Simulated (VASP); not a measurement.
# Si (P6_3/mmc) in VASP: notebook

Runs on Si. Level: r2SCAN. Tasks: single point.

Everything below comes from runs of VASP 6.6.1. Logs are shortened: lines on timing, memory, paths and dates and some standing lists are left out, and cuts for length are marked.

### 1 The cell of the first run

The structure is hexagonal, space group P6_3/mmc (No. 194). The conventional cell has a = 2.444 Å, b = 2.444 Å, c = 4.152 Å, α = 90.00°, β = 90.00°, γ = 120.00°. Within 3.2 Å of Si (site symmetry -6m2) lie 12 Si at 2.44 to 2.51 Å.

### 2 Single point, r2SCAN

Input file POSCAR:

```
Si
1.0
    2.4440000000      0.0000000000      0.0000000000
   -1.2220000000      2.1165660868      0.0000000000
    0.0000000000      0.0000000000      4.1520000000
Si
2
Direct
    0.3333333333      0.6666666667      0.2500000000
    0.6666666667      0.3333333333      0.7500000000
```

Input file INCAR.step1:

```
SYSTEM = Si
PREC     = Accurate       ! precision mode
ENCUT    = 520            ! plane-wave cutoff, eV
ISMEAR   = -1             ! smearing method
SIGMA    = 0.1            ! smearing width, eV
LREAL    = .FALSE.        ! projectors in reciprocal space
LASPH    = .TRUE.         ! aspherical terms in the spheres
NELM     = 60             ! most SCF steps
NBANDS   = 11             ! bands
GGA      = PE             ! functional
ALGO     = Normal         ! electronic algorithm
EDIFF    = 1E-4           ! SCF threshold, eV
LWAVE    = .TRUE.         ! write WAVECAR
LCHARG   = .FALSE.        ! write CHGCAR
```

Input file INCAR.step2:

```
SYSTEM = Si
PREC     = Accurate       ! precision mode
ENCUT    = 520            ! plane-wave cutoff, eV
EDIFF    = 1E-6           ! SCF threshold, eV
ISMEAR   = -1             ! smearing method
SIGMA    = 0.1            ! smearing width, eV
LREAL    = .FALSE.        ! projectors in reciprocal space
LASPH    = .TRUE.         ! aspherical terms in the spheres
NELM     = 60             ! most SCF steps
ALGO     = Normal         ! electronic algorithm
ISIF     = 2              ! what is computed and relaxed
LWAVE    = .FALSE.        ! write WAVECAR
LCHARG   = .TRUE.         ! write CHGCAR
METAGGA  = R2SCAN         ! meta-GGA
LMIXTAU  = .TRUE.       
LELF     = .TRUE.         ! ELF
LVHAR    = .TRUE.       
NBANDS   = 11             ! bands
ISTART   = 1
```

Input file KPOINTS:

```
regular mesh
0
G
  13 13 7
  0 0 0
```

Potentials or basis: VASP PAW PBE potentials, release 64 (Si).

Launch:

```
cat potpaw_PBE.64/Si/POTCAR > POTCAR
cp INCAR.step1 INCAR
mpirun -np 1 vasp_std > vasp.out
cp INCAR.step2 INCAR
mpirun -np 1 vasp_std > vasp.out
```

OUTCAR:

```text
SYSTEM = Si
   PREC = Accurate
   ENCUT = 520
   EDIFF = 1E-6
   ISMEAR = -1
   LREAL = .FALSE.
   LASPH = .TRUE.
   NELM = 60
   ISIF = 2
   METAGGA = R2SCAN
   ISTART = 1

 ion  position               nearest neighbor table
   1  0.333  0.667  0.250-   2 2.51   2 2.51   2 2.51   2 2.51   2 2.51   2 2.51
   2  0.667  0.333  0.750-   1 2.51   1 2.51   1 2.51   1 2.51   1 2.51   1 2.51

  LATTYP: Found a hexagonal cell.
 ALAT       =     2.4440000000
 C/A-ratio  =     1.6988543372

  Lattice vectors:

 A1 = (   2.4440000000,   0.0000000000,   0.0000000000)
 A2 = (  -1.2220000000,   2.1165660868,   0.0000000000)
 A3 = (   0.0000000000,   0.0000000000,   4.1520000000)

Analysis of symmetry for initial positions (statically):
=====================================================================
 Subroutine PRICEL returns:
 Original cell was already a primitive cell.

 Routine SETGRP: Setting up the symmetry group for a
 hexagonal supercell.

 Subroutine GETGRP returns: Found 24 space group operations
 (whereof 12 operations were pure point group operations)
 out of a pool of 24 trial point group operations.

The static configuration has the point symmetry D_3d.
 The point group associated with its full space group is D_6h.

Analysis of symmetry for dynamics (positions and initial velocities):
=====================================================================
 Subroutine PRICEL returns:
 Original cell was already a primitive cell.

 Routine SETGRP: Setting up the symmetry group for a
 hexagonal supercell.

 Subroutine GETGRP returns: Found 24 space group operations
 (whereof 12 operations were pure point group operations)
 out of a pool of 24 trial point group operations.

The dynamic configuration has the point symmetry D_3d.
 The point group associated with its full space group is D_6h.

 Subroutine INISYM returns: Found 24 space group operations
 (whereof 12 operations are pure point group operations),
 and found     1 'primitive' translations

----------------------------------------------------------------------------------------

                                     Primitive cell

  volume of cell :      21.4778

  direct lattice vectors                    reciprocal lattice vectors
     2.444000000  0.000000000  0.000000000     0.409165303  0.236231698  0.000000000
    -1.222000000  2.116566087  0.000000000     0.000000000  0.472463395  0.000000000
     0.000000000  0.000000000  4.152000000     0.000000000  0.000000000  0.240847784

  length of vectors
     2.444000000  2.444000000  4.152000000     0.472463395  0.472463395  0.240847784

  position of ions in fractional coordinates (direct lattice)
     0.333333333  0.666666667  0.250000000
     0.666666667  0.333333333  0.750000000

  ion indices of the primitive-cell ions
   primitive index   ion index
                 1           1
                 2           2

----------------------------------------------------------------------------------------

 KPOINTS: regular mesh

Automatic generation of k-mesh.
 Grid dimensions read from file:
 generate k-points for:   13   13    7

 Generating k-lattice:

  Cartesian coordinates                     Fractional coordinates (reciprocal lattice)
     0.031474254  0.018171669  0.000000000     0.076923077  0.000000000  0.000000000
     0.000000000  0.036343338  0.000000000     0.000000000  0.076923077  0.000000000
     0.000000000  0.000000000  0.034406826     0.000000000  0.000000000  0.142857143

  Length of vectors
     0.036343338  0.036343338  0.034406826

  Shift w.r.t. Gamma in fractional coordinates (k-lattice)
     0.000000000  0.000000000  0.000000000

 Subroutine IBZKPT returns following result:
 ===========================================

 Found     84 irreducible k-points:

 Following reciprocal coordinates:
            Coordinates               Weight
  0.000000  0.000000  0.000000      1.000000
  0.076923  0.000000  0.000000      6.000000
  0.153846  0.000000  0.000000      6.000000
  0.230769  0.000000  0.000000      6.000000
  0.307692  0.000000  0.000000      6.000000
  0.384615  0.000000  0.000000      6.000000
[... 16 lines left out ...]
  0.076923  0.000000  0.142857     12.000000
  0.153846  0.000000  0.142857     12.000000
 [... further k-points ...]
   k-points           NKPTS =     84   k-points in BZ     NKDIM =     84   number of bands    NBANDS=     11
   number of dos      NEDOS =    301   number of ions     NIONS =      2
   total plane-waves  NPLWV =  10368
   dimension x,y,z NGX =    18 NGY =   18 NGZ =   32
   dimension x,y,z NGXF=    36 NGYF=   36 NGZF=   64
   ions per type =               2
   NGX,Y,Z   is equivalent  to a cutoff of  12.24, 12.24, 12.81 a.u.
   NGXF,Y,Z  is equivalent  to a cutoff of  24.49, 24.49, 25.63 a.u.
 SYSTEM =  Si
   PREC   = accura    normal or accurate (medium, high low for compatibility)
   ISTART =      1    job   : 0-new  1-cont  2-samecut
   ICHARG =      0    charge: 1-file 2-atom 10-const
   ISPIN  =      1    spin polarized calculation?
   LNONCOLLINEAR =      F non collinear calculations
   LSORBIT =      F    spin-orbit coupling
   LASPH  =      T    aspherical Exc in radial PAW
   ENCUT  =  520.0 eV  38.22 Ry    6.18 a.u.   4.54  4.54  7.72*2*pi/ulx,y,z
   NELM   =     60;   NELMIN=  2; NELMDL=  0     # of ELM steps
   EDIFF  = 0.1E-05   stopping-criterion for ELM
   LREAL  =      F    real-space projection
   EDIFFG = 0.1E-04   stopping-criterion for IOM
   NSW    =      0    number of steps for IOM
   IBRION =     -1    ionic relax: 0-MD 1-quasi-New 2-CG
   NFREE  =      0    steps in history (QN), initial steepest desc. (CG)
   ISIF   =      2    stress and relaxation
   ISYM   =      2    0-nonsym 1-usesym 2-fastsym
   POTIM  = 0.5000    time-step for ionic-motion
   TEBEG  =    0.0;   TEEND  =   0.0 temperature during run
   PSTRESS=    0.0 pullay stress
   NELECT =       8.0000    total number of electrons
   NUPDOWN=      -1.0000    fix difference up-down
   EMIN   =  10.00;   EMAX   =-10.00  energy-range for DOS
   EFERMI =   0.00;   METHOD = LEGACY
   ISMEAR =    -1;   SIGMA  =   0.10  broadening in eV -4-tet -1-fermi 0-gaus
   EFERMI_NEDOS =   21; number of points for ismear=-14 and -15
   IALGO  =     38    algorithm
   IMIX   =      4    mixing-type and parameters
     AMIX     =   0.40;   BMIX     =  1.00
     AMIX_MAG =   1.60;   BMIX_MAG =  1.00
  volume/ion in A,a.u.               =      10.74        72.47
  Fermi-wavevector in a.u.,A,eV,Ry     =   1.177899  2.225906 18.877348  1.387446
  Thomas-Fermi vector in A             =   2.314237
   LORBIT       =      0    0 simple, 1 ext, 2 COOP (PROOUT), +10 PAW based schemes
   METAGGA = R2SCAN    functional components
   LHFCALC =     F    Hartree Fock is set to
   AEXX    =    0.0000 exact exchange contribution
   IVDW    =     0    specifies the selected vdW correction
   LEPSILON=     F    determine dielectric tensor
   LRPA    =     F    only Hartree local field effects (RPA)
 non-spin polarized calculation
  energy-cutoff  :      520.00
  volume of cell :       21.48
 maximum number of plane-waves:       598
   NGX =  9   NGY =  9   NGZ = 15

 number of electron       8.0000001 magnetization

 Free energy of the ion-electron system (eV)
  ---------------------------------------------------
  ext. energy  EPLUGINS =         0.00000000
  ---------------------------------------------------
  free energy    TOTEN  =       -15.51339660 eV

  energy without entropy =      -15.49123188  energy(sigma->0) =      -15.50231424

 E-fermi :  14.5945     XC(G=0): -13.2885

 val. band max:       14.5316861171   @ k =   0.3077   0.1538   0.2857
 cond. band min:      14.6108846949   @ k =   0.3846   0.2308   0.0000
 fundamental gap:      0.0791985778
 Fermi energy:        14.5944767620

 k-point     1 :       0.0000    0.0000    0.0000
  band No.  band energies     occupation
      1      -3.8916      2.00000
      2       4.6902      2.00000
      3       4.9533      2.00000
      4      26.8800      0.00000
      5      26.8800      0.00000
      6      27.1060      0.00000
      7      27.1484      0.00000
      8      27.1484      0.00000
      9      29.5948      0.00000
     10      31.9474      0.00000
     11      33.0932      0.00000

 k-point     2 :       0.0769    0.0000    0.0000
  band No.  band energies     occupation
      1      -3.6889      2.00000
      2       4.8809      2.00000
      3       5.1469      2.00000
      4      23.4766      0.00000
      5      24.9657      0.00000
      6      26.4271      0.00000
      7      28.3776      0.00000
      8      29.3553      0.00000
      9      29.6135      0.00000
     10      31.0731      0.00000
     11      31.6808      0.00000

 k-point     3 :       0.1538    0.0000    0.0000
  band No.  band energies     occupation
      1      -3.0825      2.00000
      2       5.4529      2.00000
      3       5.7223      2.00000
      4      19.5031      0.00000
      5      23.2622      0.00000
      6      24.8841      0.00000
      7      27.0380      0.00000
      8      27.4430      0.00000
      9      29.9813      0.00000
     10      30.0897      0.00000
     11      30.4252      0.00000

 k-point     4 :       0.2308    0.0000    0.0000
  band No.  band energies     occupation
      1      -2.0765      2.00000
      2       6.4058      2.00000
      3       6.6581      2.00000
      4      15.7072      0.00003
      5      21.9005      0.00000
      6      22.5501      0.00000
      7      23.7236      0.00000
      8      25.0756      0.00000
      9      28.9923      0.00000
     10      29.8754      0.00000
     11      29.9898      0.00000
[... 239 lines left out ...]
 k-point    22 :       0.0000    0.0000    0.1429
  band No.  band energies     occupation
      1      -3.7098      2.00000
      2       2.5431      2.00000
      3       7.4203      2.00000
      4      24.3991      0.00000
      5      27.0123      0.00000
      6      27.0123      0.00000
      7      27.2940      0.00000
      8      27.2940      0.00000
      9      31.6025      0.00000
     10      32.0829      0.00000
     11      32.1584      0.00000

 k-point    23 :       0.0769    0.0000    0.1429
  band No.  band energies     occupation
      1      -3.5074      2.00000
      2       2.7382      2.00000
      3       7.6086      2.00000
      4      23.4417      0.00000
      5      24.7933      0.00000
      6      25.1144      0.00000
      7      27.2909      0.00000
      8      29.3447      0.00000
      9      29.4031      0.00000
     10      30.6286      0.00000
     11      31.7778      0.00000

 k-point    24 :       0.1538    0.0000    0.1429
  band No.  band energies     occupation
      1      -2.9016      2.00000
      2       3.3214      2.00000
      3       8.1694      2.00000
      4      19.6402      0.00000
      5      23.4140      0.00000
      6      24.4368      0.00000
      7      24.9590      0.00000
      8      27.1972      0.00000
      9      28.6699      0.00000
     10      29.6141      0.00000
     11      32.2200      0.00000

 [... further k-points ...]
[... 5 lines left out ...]
  --------------------------------------------------------------------------------------
  -------------------------------------------------------------------------------------
  Total        5.7049900      5.7049900      5.9098831     -0.0000000      0.0000000      0.0000000
  in kB      425.5740022    425.5740022    440.8583704     -0.0000000      0.0000000      0.0000000
  external PRESSURE =     430.6687916 kB  Pullay stress =       0.0000000 kB

 VOLUME and BASIS-vectors are now :
 -----------------------------------------------------------------------------
  energy-cutoff  :      520.00
  volume of cell :       21.48
      direct lattice vectors                 reciprocal lattice vectors
     2.444000000  0.000000000  0.000000000     0.409165303  0.236231698  0.000000000
    -1.222000000  2.116566087  0.000000000     0.000000000  0.472463395  0.000000000
     0.000000000  0.000000000  4.152000000     0.000000000  0.000000000  0.240847784

 POSITION                                       TOTAL-FORCE (eV/Angst)
 -----------------------------------------------------------------------------------
     -0.00000      1.41104      1.03800         0.000000     -0.000000      0.000000
      1.22200      0.70552      3.11400        -0.000000      0.000000      0.000000
 -----------------------------------------------------------------------------------
    total drift:                               -0.000000     -0.000000     -0.000000

  FREE ENERGIE OF THE ION-ELECTRON SYSTEM (eV)
  ---------------------------------------------------
  free  energy   TOTEN  =       -15.5133966035 eV

  energy  without entropy=      -15.4912318785  energy(sigma->0) =      -15.50231424
```

Wall time 66 s (1 thread of Intel Xeon 8259CL, shared host); peak memory 0.14 GiB.

What came out:

| Item | Value |
| --- | --- |
| Free energy | -15.5134 eV |
| Pressure | 43.1 GPa |
| Band gap on the k mesh | zero (band 4 reaches 26.88 eV, above the bottom of band 5 at 11.34 eV) |

Stress tensor (GPa, compression positive):
```
42.56  0.00  0.00
 0.00 42.56  0.00
 0.00  0.00 44.09
```

Levels at points of the mesh, in eV from the Fermi level:
```csv
k point,band 1,band 2,band 3,band 4,band 5,band 6,band 7,band 8
"(0.00, 0.00, 0.00)",-18.49,-9.90,-9.64,12.29,12.29,12.51,12.55,12.55
```

Caveat: the PAW data sets were made with another functional, which shifts forces and pressure a little.

(Continued in part 2 of 2.)
